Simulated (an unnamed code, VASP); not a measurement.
## Cross-check of AgBr between VASP and the unnamed code

Aim: how closely do two programs agree when they are given the same cell, functional and k mesh? The cell is taken from a series of runs on this material, whose earlier steps may have relaxed, scaled, displaced or heated it; both programs get it as it stands.

Program: the unnamed code. Level of theory: plane waves, with VASP 6.6.1 beside it; PBE with D3(BJ). Results are calculated unless marked as measured.

## (1) The structure

The structure is cubic, space group Fm-3m (No. 225). Conventional cell: a = 5.731 Å, b = 5.731 Å, c = 5.731 Å, α = 90.00°, β = 90.00°, γ = 90.00°. Nearest to Ag lie 6 Br at 2.87 Å. Br has 6 Ag at 2.87 Å nearest. Farther neighbours and most contacts between anions are not listed.

Structure file:

```xyz
2
Lattice="0.0000 2.8653 2.8653 2.8653 0.0000 2.8653 2.8653 2.8653 0.0000" Properties=species:S:1:pos:R:3 pbc="T T T"
Ag    0.0000    0.0000    0.0000
Br    2.8653    2.8653    2.8653
```

## (2) VASP: relaxation of cell and atoms, PBE with D3(BJ)

The relaxed volume is the usual yardstick between codes: in a stiff, nearly cubic crystal its relative difference is about their pressure difference at one cell divided by the bulk modulus.

Lines of VASP's logs that name or quote its potential files are left out.

Contents of INCAR:

```
SYSTEM = AgBr
PREC = Accurate
ENCUT = 500
EDIFF = 1E-07
NELM = 120
ISMEAR = 0
SIGMA = 0.01
LREAL = .FALSE.
ALGO = Normal
GGA = PE
IVDW = 12
NBANDS = 15
LASPH = .TRUE.
LORBIT = 11
LWAVE = .FALSE.
LCHARG = .FALSE.
ISIF = 3
IBRION = 2
NSW = 80
EDIFFG = -0.005
GGA_COMPAT = .FALSE.
NELMIN = 4
EFERMI = MIDGAP
KPAR = 2
```

Contents of POSCAR:

```
AgBr
1.0
    0.0000000000      2.8653040000      2.8653040000
    2.8653040000      0.0000000000      2.8653040000
    2.8653040000      2.8653040000      0.0000000000
Ag Br
1 1
Direct
    0.0000000000      0.0000000000      0.0000000000
    0.5000000000      0.5000000000      0.5000000000
```

Contents of KPOINTS:

```
Automatic mesh
0
Gamma
8 8 8
0 0 0
```

PAW data sets: Ag and Br (PBE family, release 64).

On the command line:

```bash
$ mpirun -np 2 vasp_std
```

Numbers of over 12 decimals in the logs are rounded to 6 here.

Output:

```text
[banner, memory and clock lines left out]
running    2 mpi-ranks, on    1 nodes
 distrk:  each k-point on    1 cores,    2 groups
 distr:  one band on    1 cores,    1 groups

 POSCAR found type information on POSCAR AgBr
 POSCAR found :  2 types and       2 ions
 LDA part: xc-table for (Slater+PW92), standard interpolation
 POSCAR, INCAR and KPOINTS ok, starting setup
 FFT: planning ... GRIDC
 FFT: planning ... GRID_SOFT
 FFT: planning ... GRID
 WAVECAR not read
 entering main loop
       N       E                     dE             d eps       ncg     rms          rms(c)
DAV:   1     0.976013430842E+02    0.97601E+02   -0.82792E+03   902   0.103E+03
DAV:   2    -0.164407609732E+01   -0.99245E+02   -0.91815E+02  1087   0.225E+02
DAV:   3    -0.507809481555E+01   -0.34340E+01   -0.34266E+01   989   0.434E+01
DAV:   4    -0.509582091027E+01   -0.17726E-01   -0.17725E-01  1143   0.348E+00
DAV:   5    -0.509599430783E+01   -0.17340E-03   -0.17340E-03  1017   0.330E-01    0.609E+00
DAV:   6    -0.498353841152E+01    0.11246E+00   -0.19135E-01  1017   0.641E+00    0.396E+00
DAV:   7    -0.497956480411E+01    0.39736E-02   -0.65174E-02   954   0.177E+00    0.160E+00
DAV:   8    -0.497956444139E+01    0.36272E-06   -0.41078E-03  1017   0.693E-01    0.254E-01
DAV:   9    -0.497957793068E+01   -0.13489E-04   -0.55409E-04  1045   0.259E-01    0.317E-02
DAV:  10    -0.497960048664E+01   -0.22556E-04   -0.39368E-05  1094   0.851E-02    0.194E-02
DAV:  11    -0.497960637589E+01   -0.58892E-05   -0.12933E-05   996   0.303E-02    0.665E-03
DAV:  12    -0.497960612759E+01    0.24829E-06   -0.14409E-06  1073   0.119E-02    0.203E-03
DAV:  13    -0.497960602902E+01    0.98576E-07   -0.23161E-07  1050   0.502E-03
   1 F= -.57145226E+01 E0= -.57145226E+01  d E =-.571452E+01
 curvature:   0.00 expect dE= 0.000E+00 dE for cont linesearch  0.000E+00
 trial: gam= 0.00000 g(F)=  0.297E-63 g(S)=  0.116E-04 ort = 0.000E+00 (trialstep = 0.100E+01)
 search vector abs. value=  0.116E-04
 bond charge predicted
       N       E                     dE             d eps       ncg     rms          rms(c)
DAV:   1    -0.497906327429E+01    0.54285E-03   -0.24973E-03   870   0.518E-01    0.806E-02
DAV:   2    -0.497892521411E+01    0.13806E-03   -0.34573E-04   870   0.231E-01    0.263E-02
DAV:   3    -0.497891614039E+01    0.90737E-05   -0.23292E-05   989   0.363E-02    0.181E-02
DAV:   4    -0.497891640081E+01   -0.26042E-06   -0.18764E-06   982   0.116E-02    0.541E-03
DAV:   5    -0.497891692163E+01   -0.52082E-06   -0.42662E-07   961   0.104E-02    0.141E-03
DAV:   6    -0.497891692268E+01   -0.10452E-08   -0.12399E-07   477   0.483E-03
   2 F= -.57145292E+01 E0= -.57145292E+01  d E =-.663010E-05
 trial-energy change:   -0.000007  1 .order   -0.000006   -0.000012    0.000000
 step:   0.9919(harm=  0.9881)  dis= 0.00000  next Energy=    -5.714529 (dE=-0.663E-05)
 reached required accuracy - stopping structural energy minimisation
```

Hardware: 2 MPI ranks of Intel Xeon Platinum 8488C (Sapphire Rapids), shared host.

From OUTCAR (step 2):

```text
ion  position               nearest neighbor table
   1  0.000  0.000  0.000-   2 2.87   2 2.87   2 2.87   2 2.87   2 2.87   2 2.87
   2  0.500  0.500  0.500-   1 2.87   1 2.87   1 2.87   1 2.87   1 2.87   1 2.87

  LATTYP: Found a face centered cubic cell.
 ALAT       =     5.7306080000

 Subroutine GETGRP returns: Found 48 space group operations
 (whereof 48 operations were pure point group operations)

The static configuration has the point symmetry O_h .

 Found     29 irreducible k-points:

   k-points           NKPTS =     29   k-points in BZ     NKDIM =     29   number of bands    NBANDS=     15

   dimension x,y,z NGX =    30 NGY =   30 NGZ =   30
   dimension x,y,z NGXF=    60 NGYF=   60 NGZF=   60

   ENCUT  =  500.0 eV  36.75 Ry    6.06 a.u.   7.39  7.39  7.39*2*pi/ulx,y,z

   NELECT =      18.0000    total number of electrons

 k-points in reciprocal lattice and weights: Automatic mesh
   0.00000000  0.00000000  0.00000000       0.002
   0.12500000  0.00000000  0.00000000       0.016
   0.25000000  0.00000000  0.00000000       0.016
   0.37500000  0.00000000  0.00000000       0.016
   0.50000000  0.00000000  0.00000000       0.008
   0.12500000  0.12500000  0.00000000       0.012
   0.25000000  0.12500000  0.00000000       0.047
   0.37500000  0.12500000  0.00000000       0.047
   0.50000000  0.12500000  0.00000000       0.047
[...]
-0.37500000  0.50000000  0.12500000       0.023
  -0.25000000  0.50000000  0.25000000       0.012

 Edisp (eV)   -0.73492

 average (electrostatic) potential at core
       1 -73.6690       2 -61.8573

 E-fermi :   4.0308

 k-point     1 :       0.0000    0.0000    0.0000
  band No.  band energies     occupation
    ...
      5       0.8723      2.00000
      6       0.8723      2.00000
      7       1.7387      2.00000
      8       1.7387      2.00000
      9       1.7387      2.00000
     10       4.3660      0.00000
     11      13.6061      0.00000
     12      13.6061      0.00000
     13      13.6061      0.00000
     14      14.8274      0.00000
    ...

 k-point     2 :       0.1250    0.0000    0.0000
  band No.  band energies     occupation
    ...
      5       0.9156      2.00000
      6       0.9156      2.00000
      7       1.3930      2.00000
      8       2.2132      2.00000
      9       2.2132      2.00000
     10       5.2182      0.00000
     11      12.2648      0.00000
     12      13.2420      0.00000
     13      13.2420      0.00000
     14      14.6425      0.00000
    ...

 k-point     3 :       0.2500    0.0000    0.0000
  band No.  band energies     occupation
    ...
      5       1.0236      2.00000
      6       1.0236      2.00000
      7       1.3626      2.00000
      8       2.9170      2.00000
      9       2.9170      2.00000
     10       6.5791      0.00000
     11      10.8508      0.00000
     12      11.9232      0.00000
     13      11.9232      0.00000
     14      14.8596      0.00000
    ...

 Edisp (eV)   -0.73561

  Total       0.00015     0.00015     0.00015     0.00000     0.00000    -0.00000
  in kB       0.00518     0.00518     0.00518     0.00000     0.00000    -0.00000
  external pressure =        0.01 kB  Pullay stress =        0.00 kB

  energy-cutoff  :      500.00
  volume of cell :       47.01
      direct lattice vectors                 reciprocal lattice vectors
     0.000000000  2.864429113  2.864429113    -0.174554852  0.174554852  0.174554852
     2.864429113  0.000000000  2.864429113     0.174554852 -0.174554852  0.174554852
     2.864429113  2.864429113 -0.000000000     0.174554852  0.174554852 -0.174554852

 POSITION                                       TOTAL-FORCE (eV/Angst)
 -----------------------------------------------------------------------------------
      2.86443      2.86443     -0.00000         0.000000      0.000000      0.000000
      2.86443      2.86443      2.86443        -0.000000     -0.000000     -0.000000
 -----------------------------------------------------------------------------------
    total drift:                                0.000000      0.000000      0.000000

  FREE ENERGIE OF THE ION-ELECTRON SYSTEM (eV)
  ---------------------------------------------------
  free  energy   TOTEN  =        -5.7145292046 eV

  energy  without entropy=       -5.7145292046  energy(sigma->0) =       -5.71452920

 reached required accuracy - stopping structural energy minimisation

 total charge
# of ion       s       p       d       tot
------------------------------------------
    1        0.229   0.155   9.351   9.735
    2        1.616   3.199   0.028   4.843
--------------------------------------------------
tot          1.845   3.354   9.379  14.578

[... 3 further parts left out ...]
```

The run keeps the 48 symmetry operations of its start, so it cannot find a distortion of lower symmetry.

## (3) the unnamed code: relaxation of cell and atoms, PBE with D3(BJ)

The unnamed code runs on its default PAW (the set named soft_2) files.

The same cell, functional and mesh now go to the unnamed code, which takes its cutoff from its data sets.

Contents of input.yaml:

```yaml
crystal:
  lattice:
    - [0.0, 2.8653035217, 2.8653035217]
    - [2.8653035217, 0.0, 2.8653035217]
    - [2.8653035217, 2.8653035217, 0.0]
  atoms:
    - { symbol: Ag, position: [0.0, 0.0, 0.0] }
    - { symbol: Br, position: [0.5, 0.5, 0.5] }
kpoints:
  mp_grid: { grid: [8, 8, 8] }
hamiltonian:
  xc: pbe
  dispersion: d3bj
scf:
  occupations: { method: fixed }
output:
  forces: true
  stress: true
  eigenvalues: true
  write_density: true
  write_potential: true
  elf: true
  volumetric_format: npy
relax:
  adjacent_minimum: "off"
  f_tol: 0.001
  max_steps: 60
  cell: { stress_tol: 0.01 }
```

On the command line:

```bash
$ dft run input.yaml --threads 4 --pin off --max-ram 7168MiB --backend cpu --events-out ev --progress --plain --runs-dir out
```

Output:

```text
Engine: dft, aarch64-unknown-linux-gnu
Pseudopotentials: kind: paw
Pseudopotential: Ag, paw, valence charge 19, recommended cutoff 420 eV (normal), Ag.paw
Pseudopotential: Br, paw, valence charge 7, recommended cutoff 420 eV (normal), Br.paw
Functional definition: PBE
  parameter kappa = 0.804
  parameter beta = 0.066725
  exchange = pbe_x(kappa = kappa, mu = beta*pi^2/3)
  correlation = pbe_c(beta = beta)
Crystal: 2 atoms, lattice volume = 47.048 Å³
Basis set: ecut = 420 eV, 941 PW (Γ), exchange–correlation on 60×60×60 points (8 copies of the dense FFT grid, shifted against one another)
Bands: 17, of which v1, the nominal top of the filled ones, is band 13 counted from 1 (12 counted from 0)
Symmetry: 48 space group operations
Space group: Fm-3m (ITA 225), of the structure as read, at distance tolerance 3.6e-5 Å
k-points: 29 of 512
Non-local potential: Ag, projectors of the file, l = 0: 3, l = 1: 2, l = 2: 2, l = 3: 1
Non-local potential: Br, projectors of the file, l = 0: 2, l = 1: 2, l = 2: 2
PAW form: soft (Blöchl's): semilocal exchange-correlation on the pseudo side does not see the compensation charge
PAW one-centre angular grid: Ag, 590 points (default); XC on 64 Gauss nodes
PAW one-centre angular grid: Br, 110 points (default); XC on 64 Gauss nodes
Initial density: superposition of atomic densities (neutral atoms: chi_scale 0, normalization atom), corrected by the library's trained network
Initial wavefunctions: pseudopotential atomic-orbital guess
Functional: x = pbe(κ = 0.804, μ = 0.219515), c = pbe(β = 0.066725)
SCF iter   1: F=—  HF=-10375.078683 eV  |F-HF|=—  |Δ(HF+E_count)|=         —  Δρ=3.94e-4  dr2=4.28e-5  ethr=1.77e-3  ⟨swp⟩=5.0  Hψ=2048  notcnv=0  defer=49
preconditioner: auto → none  [insulator: Δε(μ)=0.668 eV  Ē_g=10.629 eV  n_scr=14 (ndim 8)  ℏωp=23.0 eV  f_vac=0.022  ε∞_Penn≈5.7]
SCF iter   2: F=—  HF=-10375.080277 eV  |F-HF|=—  |Δ(HF+E_count)|=   1.59e-3  Δρ=2.30e-4  dr2=1.21e-5  ethr=1.65e-7  ⟨swp⟩=4.1  Hψ=1603  notcnv=0  defer=58
SCF iter   3: F=—  HF=-10375.080306 eV  |F-HF|=—  |Δ(HF+E_count)|=   2.91e-5  Δρ=1.69e-4  dr2=1.16e-5  ethr=4.66e-8  ⟨swp⟩=2.0  Hψ=885  notcnv=0  defer=56
SCF iter   4: F=—  HF=-10375.080304 eV  |F-HF|=—  |Δ(HF+E_count)|=   2.62e-6  Δρ=4.12e-5  dr2=3.27e-7  ethr=4.47e-8  ⟨swp⟩=2.4  Hψ=763  notcnv=0  defer=56
SCF iter   5: F=—  HF=-10375.080305 eV  |F-HF|=—  |Δ(HF+E_count)|=   1.28e-6  Δρ=1.71e-5  dr2=1.20e-7  ethr=1.26e-9  ⟨swp⟩=2.0  Hψ=830  notcnv=0  defer=56
SCF iter   6: F=-10375.080305 eV  HF=-10375.080305 eV  |F-HF|=7.97e-10  |Δ(HF+E_count)|=   3.83e-8  Δρ=3.41e-6  dr2=4.54e-9  ethr=3.85e-10  ⟨swp⟩=12.9  Hψ=3734  notcnv=0
SCF 1 converged in 6 iterations: F = -10375.080305 eV  dr2 = 4.54e-9
  greatest PAW one-centre occupation: 1.000 electrons in one spin orbital (limit 2), on the Ag atom at site 0 (counted from 0), in its partial waves of l = 0
relax step   1: F+E_penalty+E_count = -10375.08030516 eV  Δ(F+E_penalty+E_count) = +0.000e0 eV  max|allowed force component| = 5.621e-30 eV/Å  Δτ_max = 0.0000 Å  P = +0.000 GPa  Ω = 47.048 Å³  (6 SCF iters, dr2 threshold 1.00e-7 eV, accepted)
Initial density: handed on by an earlier stage of this run
Initial wavefunctions: pseudopotential atomic-orbital guess (no wavefunctions were taken with the density)
iter 1 solved again at ethr=3.59e-8 eV; its pass at ethr=3.10e-3 eV (dr2=9.33e-6 eV) is discarded
SCF iter   1: F=—  HF=-10375.080295 eV  |F-HF|=—  |Δ(HF+E_count)|=         —  Δρ=3.44e-6  dr2=4.71e-9  ethr=3.59e-8  ⟨swp⟩=4.2  Hψ=3751  notcnv=0  defer=55
preconditioner: auto → none  [insulator: Δε(μ)=0.671 eV  Ē_g=10.630 eV  n_scr=14 (ndim 8)  ℏωp=23.0 eV  f_vac=0.022  ε∞_Penn≈5.7]
SCF iter   2: F=—  HF=-10375.080305 eV  |F-HF|=—  |Δ(HF+E_count)|=   9.85e-6  Δρ=1.59e-6  dr2=7.99e-10  ethr=1.81e-11  ⟨swp⟩=3.2  Hψ=1061  notcnv=0  defer=51
SCF iter   3: F=—  HF=-10375.080305 eV  |F-HF|=—  |Δ(HF+E_count)|=  4.69e-10  Δρ=6.97e-7  dr2=1.16e-10  ethr=3.07e-12  ⟨swp⟩=2.2  Hψ=771  notcnv=0  defer=51
SCF iter   4: F=—  HF=-10375.080305 eV  |F-HF|=—  |Δ(HF+E_count)|=  4.11e-10  Δρ=3.03e-7  dr2=2.07e-11  ethr=4.48e-13 (applied; sched 1.00e-12)  ⟨swp⟩=2.0  Hψ=740  notcnv=0  defer=51
SCF iter   5: F=-10375.080305 eV  HF=-10375.080305 eV  |F-HF|=1.82e-12  |Δ(HF+E_count)|=  1.02e-10  Δρ=4.77e-8  dr2=5.13e-13  ethr=1.00e-12  ⟨swp⟩=7.2  Hψ=2918  notcnv=0
SCF 2 converged in 5 iterations: F = -10375.080305 eV  dr2 = 5.13e-13
relax step   2: F+E_penalty+E_count = -10375.08030516 eV  Δ(F+E_penalty+E_count) = -2.061e-9 eV  max|allowed force component| = 8.743e-30 eV/Å  Δτ_max = 0.0000 Å  P = +0.000 GPa  Ω = 47.048 Å³  stress off target by 2.10e-4 GPa  SCF on the basis re-selected at this cell (its energy is not comparable with the rows above)  (5 SCF iters)
basis re-selected at this cell: Δ(F+E_penalty+E_count) = -2.061e-9 eV, ΔP = +0.000 GPa vs the last step (what re-selecting the basis moved, of the pressure what is left beyond the Pulay correction that the steps carried, after the strain that the cell walked since its last selection, with what the two solves' SCF thresholds leave and, on support functions, any second-order correction that the steps lacked; it is no m [...]
SCF converged after 5 iterations
Free energy (F): -10375.080305 eV
Harris-Foulkes:  -10375.080305 eV  (|F-HF|=1.82e-12)
Internal energy: -10375.080305 eV  (E = F + TS)
E sigma→0 (E₀):  -10375.080305 eV
Fermi energy:    8.293685 eV
--- Per-component energies (eV) ---
  E_band       = -359.929933
  E_kinetic    = 661.806568
  E_local      = -3317.624183  (includes V_loc(G=0)·N_el)
  E_nonlocal   = 153.890512
  E_hartree    = 1453.171714
  E_xc         = -447.611181
  E_vxc        = -336.154835  (∫ρ·V_xc dr)
  E_paw        = -6152.057514  (= ΣΔE_a)
  E_vpaw       = -428.191774  (= ΣTr[D̂ρ^β])
  E_aug_tail   = 0.000320  (compensation charges beyond the density's cutoff)
  E_ewald      = -2725.921451
  E_disp       = -0.735090  (pairwise vdW)
  E_smearing   = -0.000000  (= −TS)
  E_closure    = 0.000000  (closes the sum)
  Σ components = -10375.080305   (vs F -10375.080305, Δ=0.00e0)
--- Forces (eV/Å), atoms counted from 1 ---
  atom   1  Ag    -0.00000000    -0.00000000    -0.00000000
  atom   2  Br     0.00000000    -0.00000000     0.00000000
  max |Σ_I F_I| component: 1.30e-29 eV/Å
--- Stress (GPa, compression-positive) ---
        0.000210      -0.000000       0.000000
       -0.000000       0.000210      -0.000000
       -0.000000      -0.000000       0.000210
  P = ⅓ Tr σ = 0.0002 GPa (0.002 kbar)
--- Band table (eV; the first three rows and the last of 29) ---
  k-point 0: bands = [... 9 lower, 5.4738, 6.3403, 6.3403, 6.3403, 8.9651, 18.2154, 18.2154, 18.2154]
  k-point 1: bands = [... 9 lower, 5.5174, 5.9944, 6.8138, 6.8138, 9.8166, 16.8681, 17.8486, 17.8486]
  k-point 2: bands = [... 9 lower, 5.6252, 5.9638, 7.5165, 7.5165, 11.1771, 15.4515, 16.5281, 16.5281]
  k-point 28: bands = [... 9 lower, 5.9040, 5.9863, 5.9863, 6.7472, 12.0877, 15.4406, 15.9698, 15.9698]
--- Relaxed structure (1 steps of the walk, 1 accepted, 1 SCFs on fresh bases) ---
  F+E_penalty+E_count = -10375.08030516 eV   max|allowed force component| = 8.743e-30 eV/Å   (the final SCF, on the basis selected at the relaxed cell)
  cell:  # Å, volume = 47.0481 Å³
    - [0.0, 2.8653035217, 2.8653035217]
    - [2.8653035217, 0.0, 2.8653035217]
    - [2.8653035217, 2.8653035217, 0.0]
  atoms:
    - { symbol: Ag, position: [0.0, 0.0, 0.0] }
    - { symbol: Br, position: [0.5, 0.5, 0.5] }
```

It took 1.2 s on 4 threads of Arm Neoverse V1, shared host; peak memory 0.33 GiB.

Reading the cycles: dr2 is the Hartree energy of the density residual (eV), the measure of convergence; HF is the Harris–Foulkes estimate of the energy, which meets the free energy F at convergence.

## (4) Differences

Known differences besides the potentials themselves: fixed occupations in the unnamed code, narrow Gaussian smearing in VASP; the data sets hold 26 valence electrons in the unnamed code (on its default PAW (the set named soft_2) files) and 18 in VASP; the cutoff is 420 eV in the unnamed code and 500 eV in VASP; the unnamed code adds a Pulay correction to the stress that steers its cell, VASP none. Total energies have different zeros and are not compared.

The two programs side by side:

```
                                         quantity  unnamed  VASP  difference
                                      volume (Å³)   47.05  47.01     +0.09 %
edge a after relaxation, in the typed setting (Å)   4.052  4.051     +0.03 %
```

## (5) Results

* difference in volume (relaxation of cell and atoms, PBE with D3(BJ)): 0.092 %

In words: The difference in volume is 0.092 % (relaxation of cell and atoms, PBE with D3(BJ)), within the 1.2 % picked in this series as the mark of a large difference, as far as the stopping tolerances let one tell. The data sets hold unlike numbers of valence electrons (26 in the unnamed code and 18 in VASP), so part of the differences may come from the potentials. Such differences can come from data sets, numerical settings and the points named under the comparisons, not from the functional's error against experiment.

[Lines on the potential files, build, host, timing and source positions are cut from VASP's logs without a mark.]

[Logs are printed without paths, hosts, clocks, repeated set-up lines and the standing remarks that a program may print on its own settings, such as how far it seeks lower states.]

[Hosts, paths, dates, database ids (printed as entryN), source tags and the programs' standing remarks are cut or masked in the printed files.]

[VASP runs that did not converge can be left out without a line of their own.]
